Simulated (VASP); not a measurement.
# GaAs: gap at zero temperature by random displaced supercells

GaAs, F-43m (no. 216), 2 atoms in the cell. PBEsol, Monte Carlo sampling of harmonic displacements in a supercell; PAW potentials As, Ga_d (PBE set).

Variation: 12 random structures at 0.0 K; Supercell: 3 × 3 × 3; Quantum statistics: yes.

## Input

INCAR.step1:
```
  PREC = Accurate
  ENCUT = 330
  EDIFF = 1E-8
  LREAL = False
  LASPH = True
  LWAVE = False
  LCHARG = False
  ALGO = Normal
  NELM = 100
  ISMEAR = 0
  SIGMA = 0.01
  EFERMI = MIDGAP
  GGA = PS
  IBRION = 2
  ISIF = 3
  NSW = 60
  EDIFFG = -0.001
```

INCAR.step2:
```
  PREC = Accurate
  ENCUT = 330
  EDIFF = 1E-6
  LREAL = False
  LASPH = True
  LWAVE = False
  LCHARG = False
  ALGO = Normal
  NELM = 100
  ISMEAR = 0
  SIGMA = 0.01
  EFERMI = MIDGAP
  GGA = PS
  IBRION = 6
  NFREE = 2
  POTIM = 0.015
  NSW = 1
  PHON_LMC = True
  PHON_NSTRUCT = 12
  TEBEG = 0.0
  PHON_LBOSE = True
  KPAR = 2
```

INCAR.step3:
```
  PREC = Normal
  ENCUT = 330
  EDIFF = 1E-6
  LREAL = Auto
  LASPH = True
  LWAVE = False
  LCHARG = False
  ALGO = Normal
  NELM = 100
  ISMEAR = 0
  SIGMA = 0.01
  EFERMI = MIDGAP
  GGA = PS
  NCORE = 2
  NBANDS = 267
```

KPOINTS.step1:
```
k-points
0
Gamma
  9 9 9
```

KPOINTS.step2:
```
Automatic mesh
0
Gamma
  2 2 2
  0 0 0
```

POSCAR.step1:
```
GaAs
1.0
    0.0000000000      2.8268500000      2.8268500000
    2.8268500000      0.0000000000      2.8268500000
    2.8268500000      2.8268500000      0.0000000000
As Ga
1 1
Direct
    0.7500000000      0.7500000000      0.7500000000
    0.0000000000      0.0000000000      0.0000000000
```

POSCAR.step2:
```
As Ga
 1.0000000000000000
     0.0000000000000000    8.4920711722211557    8.4920711722211557
     8.4920711722211557    0.0000000000000000    8.4920711722211557
     8.4920711722211557    8.4920711722211557    0.0000000000000000
 As  Ga
  27  27
Direct
  0.2500000000000000  0.2500000000000000  0.2500000000000000
  0.2500000000000000  0.2500000000000000  0.5833333333333333
  0.2500000000000000  0.2500000000000000  0.9166666666666667
  0.2500000000000000  0.5833333333333333  0.2500000000000000
  0.2499999999999999  0.5833333333333334  0.5833333333333334
  0.2499999999999998  0.5833333333333330  0.9166666666666670
  0.2500000000000000  0.9166666666666667  0.2500000000000000
  0.2499999999999998  0.9166666666666665  0.5833333333333335
  0.2500000000000001  0.9166666666666666  0.9166666666666666
  0.5833333333333333  0.2500000000000000  0.2500000000000000
  0.5833333333333334  0.2499999999999999  0.5833333333333334
  0.5833333333333330  0.2499999999999998  0.9166666666666670
  0.5833333333333334  0.5833333333333334  0.2499999999999999
  0.5833333333333334  0.5833333333333334  0.5833333333333334
  0.5833333333333334  0.5833333333333334  0.9166666666666666
  0.5833333333333333  0.9166666666666667  0.2500000000000000
  0.5833333333333331  0.9166666666666664  0.5833333333333336
  0.5833333333333336  0.9166666666666669  0.9166666666666664
  0.9166666666666667  0.2500000000000000  0.2500000000000000
  0.9166666666666665  0.2499999999999998  0.5833333333333335
  0.9166666666666666  0.2500000000000001  0.9166666666666666
  0.9166666666666667  0.5833333333333333  0.2500000000000000
  0.9166666666666664  0.5833333333333331  0.5833333333333336
  0.9166666666666669  0.5833333333333336  0.9166666666666664
  0.9166666666666666  0.9166666666666666  0.2500000000000001
  0.9166666666666666  0.9166666666666666  0.5833333333333334
  0.9166666666666666  0.9166666666666666  0.9166666666666666
  0.0000000000000000  0.0000000000000000 -0.0000000000000000
  0.0000000000000000  0.0000000000000000  0.3333333333333333
  0.0000000000000000  0.0000000000000000  0.6666666666666666
  0.0000000000000000  0.3333333333333333 -0.0000000000000000
 -0.0000000000000001  0.3333333333333333  0.3333333333333334
  0.0000000000000001  0.3333333333333335  0.6666666666666665
  0.0000000000000000  0.6666666666666666 -0.0000000000000000
  0.0000000000000001  0.6666666666666667  0.3333333333333333
 -0.0000000000000001  0.6666666666666665  0.6666666666666667
  0.3333333333333333  0.0000000000000000 -0.0000000000000000
  0.3333333333333333 -0.0000000000000001  0.3333333333333334
  0.3333333333333335  0.0000000000000001  0.6666666666666665
  0.3333333333333333  0.3333333333333333 -0.0000000000000000
  0.3333333333333333  0.3333333333333333  0.3333333333333333
  0.3333333333333333  0.3333333333333333  0.6666666666666667
  0.3333333333333333  0.6666666666666666 -0.0000000000000000
  0.3333333333333335  0.6666666666666669  0.3333333333333331
  0.3333333333333331  0.6666666666666664  0.6666666666666669
  0.6666666666666666  0.0000000000000000 -0.0000000000000000
  0.6666666666666667  0.0000000000000001  0.3333333333333333
  0.6666666666666665 -0.0000000000000001  0.6666666666666667
  0.6666666666666666  0.3333333333333333 -0.0000000000000000
  0.6666666666666669  0.3333333333333335  0.3333333333333331
  0.6666666666666664  0.3333333333333331  0.6666666666666669
  0.6666666666666666  0.6666666666666666 -0.0000000000000000
  0.6666666666666666  0.6666666666666666  0.3333333333333334
  0.6666666666666666  0.6666666666666666  0.6666666666666666
```

Commands (each step's output is kept before the next begins; the step before writes the POSCAR.T files):
```
cat potpaw_PBE.64/As/POTCAR potpaw_PBE.64/Ga_d/POTCAR > POTCAR
cp INCAR.step1 INCAR
cp KPOINTS.step1 KPOINTS
cp POSCAR.step1 POSCAR
mpirun -np 8 vasp_std > vasp.out
cp CONTCAR POSCAR
cp INCAR.step2 INCAR
cp KPOINTS.step2 KPOINTS
cp POSCAR.step2 POSCAR
mpirun -np 8 vasp_std > vasp.out
cp INCAR.step3 INCAR
mpirun -np 8 vasp_std > vasp.out
cp POSCAR.T=0.10 POSCAR
mpirun -np 8 vasp_std > vasp.out
cp POSCAR.T=0.1 POSCAR
mpirun -np 8 vasp_std > vasp.out
cp POSCAR.T=0.11 POSCAR
mpirun -np 8 vasp_std > vasp.out
cp POSCAR.T=0.12 POSCAR
mpirun -np 8 vasp_std > vasp.out
cp POSCAR.T=0.2 POSCAR
mpirun -np 8 vasp_std > vasp.out
cp POSCAR.T=0.3 POSCAR
mpirun -np 8 vasp_std > vasp.out
cp POSCAR.T=0.4 POSCAR
mpirun -np 8 vasp_std > vasp.out
cp POSCAR.T=0.5 POSCAR
mpirun -np 8 vasp_std > vasp.out
cp POSCAR.T=0.6 POSCAR
mpirun -np 8 vasp_std > vasp.out
cp POSCAR.T=0.7 POSCAR
mpirun -np 8 vasp_std > vasp.out
cp POSCAR.T=0.8 POSCAR
mpirun -np 8 vasp_std > vasp.out
cp POSCAR.T=0.9 POSCAR
mpirun -np 8 vasp_std > vasp.out
```

## Result

- Mean change of the gap (meV): -23
- Standard error (meV): 1

Gap at the supercell's Gamma point:

| sample | averaged edges (eV) | extreme levels (eV) | change (meV) |
|---|---|---|---|
| 1 | 0.400 | 0.388 | -22.3 |
| 2 | 0.398 | 0.386 | -24.4 |
| 3 | 0.401 | 0.369 | -21.6 |
| 4 | 0.398 | 0.382 | -24.9 |
| 5 | 0.403 | 0.363 | -19.5 |
| 6 | 0.401 | 0.366 | -21.4 |
| 7 | 0.400 | 0.365 | -22.5 |
| 8 | 0.402 | 0.335 | -20.3 |
| 9 | 0.398 | 0.366 | -24.3 |
| 10 | 0.393 | 0.373 | -29.6 |
| 11 | 0.398 | 0.378 | -24.4 |
| 12 | 0.398 | 0.374 | -24.8 |

Limits: The shift is that of supercells of 54 atoms and isn't converged in their size; A dozen random samples leave the standard error given; the gap is that between states which the supercell folds onto Gamma, and can miss the true band edges; in this polar crystal the coupling to long waves, often the larger part of the shift, is missing.

VASP 6.6.1 took 2671 s on 8 cores (AMD EPYC 9R45 (Zen 5)), a shared host.
